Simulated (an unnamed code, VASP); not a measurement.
MgBe in VASP and in the unnamed code

```
CELL_PARAMETERS angstrom
3.39090 0.00000 0.00000
-1.69545 2.93660 0.00000
0.00000 0.00000 4.67782
ATOMIC_POSITIONS crystal
Be 0.00000 0.00000 0.00000
Mg 0.66667 0.33333 0.50000
```

Alike in both runs: task single point; functional PBEsol; k mesh 15 × 15 × 10; occupations gaussian, width 0.1 eV; no spin polarisation.

|  | VASP | unnamed code |
| --- | --- | --- |
| version | VASP 6.6.1 | unnamed code |
| potentials or method | VASP PAW PBE potentials, release 64 (Be, Mg), cutoff 520 eV | scalar-relativistic, plane waves, PAW |
| valence electrons in the cell | 4 | 12 |

```csv
,VASP,unnamed code,unnamed code less VASP
gap on the k mesh at the Fermi level (eV),none,none,-
pressure (GPa),-11.0,-10.9,+0.05
"traceless stress, the component that is largest in VASP (GPa)",-0.25,-0.27,-0.017
```

VASP's potentials were made for PBE, not for PBEsol. A gap of «none» marks a metal or a gap that the smearing closes. VASP's potentials hold 4 valence electrons a cell and the unnamed code's 12, so a difference there can come from the potentials and not from the codes.

How long it took:

- unnamed code: 13 s of wall time on 1 thread (processor not recorded), started by `dft run input.yaml --threads 1 --pin off --max-ram 1331MiB --backend cpu --events-out ev --progress --plain --runs-dir out`.

Each run was timed once on a host shared with other jobs, which can slow it. A time includes anything else that the run computed. The unnamed code was a development build.
